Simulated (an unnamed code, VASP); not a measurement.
# MoPO5: VASP beside the unnamed code, part 2 of 2

One calculation is typed for both programs; each brings its own data sets. How far apart do they land? The cell is taken from a series of runs on this material, whose earlier steps may have relaxed, scaled, displaced or heated it; both programs get it as it stands.

VASP 6.6.1 and the unnamed code.

So far: The structure; the unnamed code: relaxation of cell and atoms, PBE with D4.

## 3. VASP: relaxation of cell and atoms, PBE with D4

Level of this step: PBE with D4, spin-polarised from an antiferromagnetic start; plane waves and PAW (Mo_sv, P, O) (VASP).

The same cell, functional, mesh and smearing now go to VASP, with its own data sets.

Lines of VASP's logs that name or quote its potential files are left out.

Input file INCAR:

```
SYSTEM = MoPO5
PREC = Accurate
ENCUT = 600
EDIFF = 1E-07
NELM = 200
ISMEAR = 0
SIGMA = 0.02
LREAL = .FALSE.
ALGO = Normal
GGA = PE
IVDW = 13
NBANDS = 70
ISPIN = 2
MAGMOM = 0.38 -0.38 0 0 0.02 0.02 0.02 0.02 0.04 -0.04 -0.02 -0.02 -0.02 -0.02
LASPH = .TRUE.
LMAXMIX = 4
LORBIT = 11
LWAVE = .FALSE.
LCHARG = .FALSE.
ISIF = 3
IBRION = 2
NSW = 80
EDIFFG = -0.005
GGA_COMPAT = .FALSE.
NELMIN = 4
KPAR = 4
```

Input file POSCAR:

```
MoPO5
1.0
    6.2061310000      0.0000000000      0.0000000000
    0.0000000000      6.2061310000      0.0000000000
    0.0000000000      0.0000000000      4.2141990000
Mo P O
2 2 10
Direct
    0.0000000000      0.4999999194      0.8053727411
    0.5000000000      0.9999999194      0.1946272589
    0.5000000000      0.4999999194      0.5000000000
    0.0000000000      0.9999999194      0.5000000000
    0.6929131854      0.5558622594      0.7094240210
    0.0558623400      0.8070867340      0.7094240210
    0.9441376600      0.1929131048      0.7094240210
    0.3070868146      0.4441375794      0.7094240210
    0.5000000000      0.9999999194      0.7968612778
    0.0000000000      0.4999999194      0.2031387222
    0.1929131854      0.0558622594      0.2905759790
    0.5558623400      0.3070867340      0.2905759790
    0.4441376600      0.6929131048      0.2905759790
    0.8070868146      0.9441375794      0.2905759790
```

Input file KPOINTS:

```
Automatic mesh
0
Gamma
4 4 6
0 0 0
```

PAW data sets: Mo_sv, P and O (PBE family, release 64).

Command:

```console
$ mpirun -np 4 vasp_std
```

Numbers of over 12 decimals in the logs are rounded to 6 here.

Log:

```text
[banner, memory and clock lines left out]
running    4 mpi-ranks, on    1 nodes
 distrk:  each k-point on    1 cores,    4 groups
 distr:  one band on    1 cores,    1 groups

 POSCAR found type information on POSCAR MoP O
 POSCAR found :  3 types and      14 ions
 LDA part: xc-table for (Slater+PW92), standard interpolation
 POSCAR, INCAR and KPOINTS ok, starting setup
 FFT: planning ... GRIDC
 FFT: planning ... GRID_SOFT
 FFT: planning ... GRID
 WAVECAR not read
 entering main loop
       N       E                     dE             d eps       ncg     rms          rms(c)
DAV:   1     0.862267780507E+03    0.86227E+03   -0.61449E+04  6888   0.154E+03
DAV:   2    -0.818216566715E+02   -0.94409E+03   -0.91020E+03  7958   0.397E+02
DAV:   3    -0.131107454430E+03   -0.49286E+02   -0.48804E+02  8032   0.924E+01
DAV:   4    -0.131630865649E+03   -0.52341E+00   -0.52180E+00  8112   0.102E+01
DAV:   5    -0.131636378003E+03   -0.55124E-02   -0.55108E-02  7794   0.103E+00    0.804E+01
DAV:   6    -0.112136115366E+03    0.19500E+02   -0.72721E+01  7098   0.431E+01    0.250E+01
DAV:   7    -0.111847871925E+03    0.28824E+00   -0.12656E+01  7252   0.210E+01    0.251E+01
DAV:   8    -0.110713045622E+03    0.11348E+01   -0.11865E+00  7370   0.747E+00    0.894E+00
DAV:   9    -0.110722034319E+03   -0.89887E-02   -0.65690E-01  7540   0.382E+00    0.248E+00
DAV:  10    -0.110694664267E+03    0.27370E-01   -0.50201E-02  8056   0.137E+00    0.849E-01
DAV:  11    -0.110698260540E+03   -0.35963E-02   -0.26841E-02  7416   0.687E-01    0.419E-01
DAV:  12    -0.110697004322E+03    0.12562E-02   -0.25165E-03  8448   0.324E-01    0.191E-01
DAV:  13    -0.110697128085E+03   -0.12376E-03   -0.82790E-04  7302   0.116E-01    0.337E-02
DAV:  14    -0.110697152254E+03   -0.24169E-04   -0.23609E-05  7868   0.233E-02    0.138E-02
DAV:  15    -0.110697157489E+03   -0.52354E-05   -0.51733E-06  7866   0.113E-02    0.994E-03
DAV:  16    -0.110697158712E+03   -0.12226E-05   -0.12550E-06  7568   0.458E-03    0.624E-03
DAV:  17    -0.110697158896E+03   -0.18424E-06   -0.31057E-07  6518   0.298E-03    0.208E-03
DAV:  18    -0.110697158903E+03   -0.72596E-08   -0.10429E-07  5084   0.142E-03
   1 F= -.11365139E+03 E0= -.11365139E+03  d E =-.113651E+03  mag=     0.0000
[... from here on, the cycles between the ionic steps are left out ...]
   2 F= -.11326065E+03 E0= -.11326065E+03  d E =0.390747E+00  mag=    -0.0000
   3 F= -.11368731E+03 E0= -.11368731E+03  d E =-.359118E-01  mag=    -0.0000
  24 F= -.11369166E+03 E0= -.11369166E+03  d E =-.199218E-04  mag=     0.0000
  25 F= -.11369171E+03 E0= -.11369171E+03  d E =-.639931E-04  mag=    -0.0000
  26 F= -.11369172E+03 E0= -.11369172E+03  d E =-.785880E-04  mag=     0.0000
  27 F= -.11369173E+03 E0= -.11369173E+03  d E =-.846512E-04  mag=    -0.0000
  28 F= -.11369174E+03 E0= -.11369174E+03  d E =-.144109E-04  mag=     0.0000
  29 F= -.11369178E+03 E0= -.11369178E+03  d E =-.481569E-04  mag=    -0.0000
  30 F= -.11369180E+03 E0= -.11369180E+03  d E =-.686918E-04  mag=    -0.0000
  31 F= -.11369182E+03 E0= -.11369182E+03  d E =-.197801E-04  mag=     0.0000
  32 F= -.11369182E+03 E0= -.11369182E+03  d E =-.223852E-04  mag=     0.0000
 curvature:  -1.61 expect dE=-0.385E-04 dE for cont linesearch -0.152E-09
 trial: gam=-0.08671 g(F)=  0.155E-04 g(S)=  0.836E-05 ort =-0.451E-06 (trialstep = 0.186E+00)
 search vector abs. value=  0.402E-04
 bond charge predicted
       N       E                     dE             d eps       ncg     rms          rms(c)
DAV:   1    -0.110760016409E+03    0.52211E-04   -0.35026E-04  6720   0.801E-02    0.140E-02
DAV:   2    -0.110760016854E+03   -0.44595E-06   -0.79826E-06  7920   0.125E-02    0.557E-03
DAV:   3    -0.110760016844E+03    0.10496E-07   -0.26625E-07  6744   0.283E-03    0.397E-03
DAV:   4    -0.110760016829E+03    0.15227E-07   -0.97807E-08  4048   0.176E-03
  33 F= -.11369182E+03 E0= -.11369182E+03  d E =-.326485E-05  mag=    -0.0000
 trial-energy change:   -0.000003  1 .order   -0.000003   -0.000004   -0.000002
 step:   0.2882(harm=  0.2882)  dis= 0.00009  next Energy=  -113.691823 (dE=-0.345E-05)
 reached required accuracy - stopping structural energy minimisation
```

OUTCAR, selected parts (step 3):

```text
ion  position               nearest neighbor table
   1  0.000  0.500  0.805-  10 1.68   8 1.98   7 1.98   5 1.98   6 1.98  10 2.54
   2  0.500  1.000  0.195-   9 1.68  13 1.98  14 1.98  11 1.98  12 1.98   9 2.54
   3  0.500  0.500  0.500-  12 1.53   8 1.53  13 1.53   5 1.53
   4  0.000  1.000  0.500-   6 1.53   7 1.53  14 1.53  11 1.53
   5  0.693  0.556  0.709-   3 1.53   1 1.98
   6  0.056  0.807  0.709-   4 1.53   1 1.98
   7  0.944  0.193  0.709-   4 1.53   1 1.98
   8  0.307  0.444  0.709-   3 1.53   1 1.98
   9  0.500  1.000  0.797-   2 1.68   2 2.54
  10  0.000  0.500  0.203-   1 1.68   1 2.54
  11  0.193  0.056  0.291-   4 1.53   2 1.98
  12  0.556  0.307  0.291-   3 1.53   2 1.98
  13  0.444  0.693  0.291-   3 1.53   2 1.98
  14  0.807  0.944  0.291-   4 1.53   2 1.98

  LATTYP: Found a simple tetragonal cell.
 ALAT       =     6.2061310000
 C/A-ratio  =     0.6790380351

 Subroutine GETGRP returns: Found  8 space group operations
 (whereof  4 operations were pure point group operations)

The static configuration has the point symmetry S_4 .
 The point group associated with its full space group is C_4h.

 Found     24 irreducible k-points:

   k-points           NKPTS =     24   k-points in BZ     NKDIM =     24   number of bands    NBANDS=     70

   dimension x,y,z NGX =    50 NGY =   50 NGZ =   36
   dimension x,y,z NGXF=   100 NGYF=  100 NGZF=   72

   ENCUT  =  600.0 eV  44.10 Ry    6.64 a.u.  12.40 12.40  8.42*2*pi/ulx,y,z

   NELECT =      98.0000    total number of electrons

 k-points in reciprocal lattice and weights: Automatic mesh
   0.00000000  0.00000000  0.00000000       0.010
   0.25000000  0.00000000  0.00000000       0.042
   0.50000000  0.00000000  0.00000000       0.021
   0.25000000  0.25000000  0.00000000       0.042
   0.50000000  0.25000000  0.00000000       0.042
   0.50000000  0.50000000  0.00000000       0.010
   0.00000000  0.00000000  0.16666667       0.021
   0.25000000  0.00000000  0.16666667       0.083
   0.50000000  0.00000000  0.16666667       0.042
[...]
0.50000000  0.25000000  0.50000000       0.042
   0.50000000  0.50000000  0.50000000       0.010

 average (electrostatic) potential at core
       1 -78.8179       2 -78.8179       3 -86.2335       4 -86.2335       5 -71.3270
       6 -71.3270       7 -71.3270       8 -71.3270       9 -71.9176      10 -71.9176
      11 -71.3270      12 -71.3270      13 -71.3270      14 -71.3270

 E-fermi :   5.0473

 spin component 1
 k-point     1 :       0.0000    0.0000    0.0000
  band No.  band energies     occupation
    ...
     45       1.7920      1.00000
     46       1.9238      1.00000
     47       1.9238      1.00000
     48       2.4442      1.00000
     49       4.8474      1.00000
     50       6.0735      0.00000
     51       6.3133      0.00000
     52       6.3133      0.00000
     53       6.6070      0.00000
     54       6.6070      0.00000
    ...

 k-point     2 :       0.2500    0.0000    0.0000
  band No.  band energies     occupation
    ...
     45       1.7813      1.00000
     46       1.8538      1.00000
     47       1.9726      1.00000
     48       2.4317      1.00000
     49       4.8885      1.00000
     50       6.0736      0.00000
     51       6.1143      0.00000
     52       6.3077      0.00000
     53       6.4608      0.00000
     54       6.5999      0.00000
    ...

 k-point     3 :       0.5000    0.0000    0.0000
  band No.  band energies     occupation
    ...
     45       1.8190      1.00000
     46       1.8366      1.00000
     47       2.2125      1.00000
     48       2.2526      1.00000
     49       4.9504      1.00000
     50       5.8870      0.00000
     51       6.1672      0.00000
     52       6.2003      0.00000
     53       6.3252      0.00000
     54       6.5970      0.00000
    ...

 k-point     4 :       0.2500    0.2500    0.0000
  band No.  band energies     occupation
    ...
     45       1.8988      1.00000
     46       1.9268      1.00000
     47       1.9712      1.00000
     48       2.4287      1.00000
     49       4.8724      1.00000
     50       6.0111      0.00000
     51       6.1203      0.00000
     52       6.1296      0.00000
     53       6.4073      0.00000
     54       6.5129      0.00000
    ...

 k-point     5 :       0.5000    0.2500    0.0000
  band No.  band energies     occupation
    ...
     45       1.9151      1.00000
     46       1.9538      1.00000
     47       2.2362      1.00000
     48       2.2776      1.00000
     49       4.8832      1.00000
     50       5.9059      0.00000
     51       6.0332      0.00000
     52       6.1386      0.00000
     53       6.2238      0.00000
     54       6.4734      0.00000
    ...

 k-point     6 :       0.5000    0.5000    0.0000
  band No.  band energies     occupation
    ...
     45       1.9886      1.00000
     46       2.0425      1.00000
     47       2.2979      1.00000
     48       2.2979      1.00000
     49       4.8405      1.00000
     50       5.9212      0.00000
     51       5.9212      0.00000
     52       6.0379      0.00000
     53       6.2316      0.00000
     54       6.2316      0.00000
    ...

  DFT-D4 for vdW energy calculation

  Edisp (eV):   -2.93181

  Total       0.00817     0.00817    -0.01849     0.00000    -0.00000     0.00000
  in kB       0.08008     0.08008    -0.18122     0.00002    -0.00000     0.00000
  external pressure =       -0.01 kB  Pullay stress =        0.00 kB

  energy-cutoff  :      600.00
  volume of cell :      163.46
      direct lattice vectors                 reciprocal lattice vectors
     6.215736526 -0.000001244 -0.000000000     0.160881980 -0.000000032  0.000000000
     0.000001244  6.215736526  0.000000000     0.000000032  0.160881980 -0.000000000
     0.000000000  0.000000000  4.230780525    -0.000000000 -0.000000000  0.236363005

 POSITION                                       TOTAL-FORCE (eV/Angst)
 -----------------------------------------------------------------------------------
      0.00000      3.10787      3.40928        -0.000000      0.000000     -0.003140
      3.10787      6.21574      0.82150        -0.000000     -0.000000      0.003140
      3.10787      3.10787      2.11539         0.000000     -0.000000      0.000000
      0.00000      6.21574      2.11539         0.000000     -0.000000      0.000000
      4.30892      3.46858      3.00897         0.000240      0.000211     -0.002101
      0.36072      5.01469      3.00897         0.000211     -0.000240     -0.002101
      5.85502      1.20105      3.00897        -0.000211      0.000240     -0.002101
      1.90682      2.74715      3.00897        -0.000240     -0.000211     -0.002101
      3.10787      6.21574      3.36146         0.000000     -0.000000      0.003568
      0.00000      3.10787      0.86932         0.000000      0.000000     -0.003568
      1.20105      0.36072      1.22181         0.000240      0.000211      0.002101
      3.46859      1.90682      1.22181         0.000211     -0.000240      0.002101
      2.74715      4.30891      1.22181        -0.000211      0.000240      0.002101
      5.01469      5.85502      1.22181        -0.000240     -0.000211      0.002101
 -----------------------------------------------------------------------------------
    total drift:                                0.000621      0.002566     -0.000000

  FREE ENERGIE OF THE ION-ELECTRON SYSTEM (eV)
  ---------------------------------------------------
  free  energy   TOTEN  =      -113.6918227026 eV

  energy  without entropy=     -113.6918227026  energy(sigma->0) =     -113.69182270

 reached required accuracy - stopping structural energy minimisation

 total charge
# of ion       s       p       d       tot
------------------------------------------
    1        2.344   6.285   3.800  12.429
    2        2.344   6.285   3.800  12.429
    3        0.902   1.502   0.000   2.404
    4        0.902   1.502   0.000   2.404
    5        1.559   3.615   0.000   5.174
    6        1.559   3.615   0.000   5.174
    7        1.559   3.615   0.000   5.174
    8        1.559   3.615   0.000   5.174
    9        1.598   3.413   0.000   5.011
   10        1.598   3.413   0.000   5.011
   11        1.559   3.615   0.000   5.174
   12        1.559   3.615   0.000   5.174
   13        1.559   3.615   0.000   5.174
   14        1.559   3.615   0.000   5.174
--------------------------------------------------
tot         22.159  51.321   7.600  81.081

 magnetization (x)
# of ion       s       p       d       tot
------------------------------------------
    1        0.006   0.006   0.796   0.807
    2       -0.006  -0.006  -0.796  -0.807
    3        0.000   0.000   0.000   0.000
    4        0.000   0.000   0.000   0.000
    5        0.000   0.019   0.000   0.019
    6        0.000   0.019   0.000   0.019
    7        0.000   0.019   0.000   0.019
    8        0.000   0.019   0.000   0.019
    9        0.001   0.046   0.000   0.046
   10       -0.001  -0.046   0.000  -0.046
   11       -0.000  -0.019   0.000  -0.019
   12       -0.000  -0.019   0.000  -0.019
   13       -0.000  -0.019   0.000  -0.019
   14       -0.000  -0.019   0.000  -0.019
--------------------------------------------------
tot          0.000   0.000   0.000   0.000

[... 1 further part left out ...]
```

The magnetic state follows from one typed start and may not be the lowest. The gap is read on the k-mesh alone, so it is an upper bound where the band edges lie off the mesh. The run keeps the 8 symmetry operations of its start, so it cannot find a distortion of lower symmetry.

## 4. Side by side

Known differences besides the potentials themselves: VASP starts from the moments at which the unnamed code ended; the cutoff is 420 eV in the unnamed code and 600 eV in VASP; the unnamed code adds a Pulay correction to the stress that steers its cell, VASP none; site moments are counted in spheres of each program's own size. Total energies have different zeros and are not compared.

Both answers:

```tsv
quantity	unnamed code	VASP	difference
volume (Å³)	165.31	163.46	+1.13 %
edge a after relaxation, in the typed setting (Å)	6.214	6.216	-0.03 %
edge c after relaxation, in the typed setting (Å)	4.281	4.231	+1.19 %
moment on Mo1 (μB)	0.38	0.81	-0.43
moment on Mo2 (μB)	-0.38	-0.81	+0.43
```

The two runs ended with unlike total or site moments, perhaps in different magnetic states; the other differences may follow from that, so they don't measure the programs' precision.

## 5. Outcome

```
difference in moment on Mo1 (relaxation of cell and atoms, PBE with D4) : -0.43 μB
```

The difference in moment on Mo1 is -0.43 μB (relaxation of cell and atoms, PBE with D4). The runs of the relaxation of cell and atoms, PBE with D4 pair ended with unlike moments, so it says little about numerical agreement. What causes the difference of the relaxation of cell and atoms, PBE with D4 pair stays open here. How closely two codes agree says nothing of how well the functional describes the real material.

[Lines on the potential files, build, host, timing and source positions are cut from VASP's logs without a mark.]

[Logs are printed without paths, hosts, clocks, repeated set-up lines and the standing remarks that a program may print on its own settings, such as how far it seeks lower states.]

[Hosts, paths, dates, database ids (printed as entryN), source tags and the programs' standing remarks are cut or masked in the printed files.]

[VASP runs that did not converge can be left out without a line of their own.]
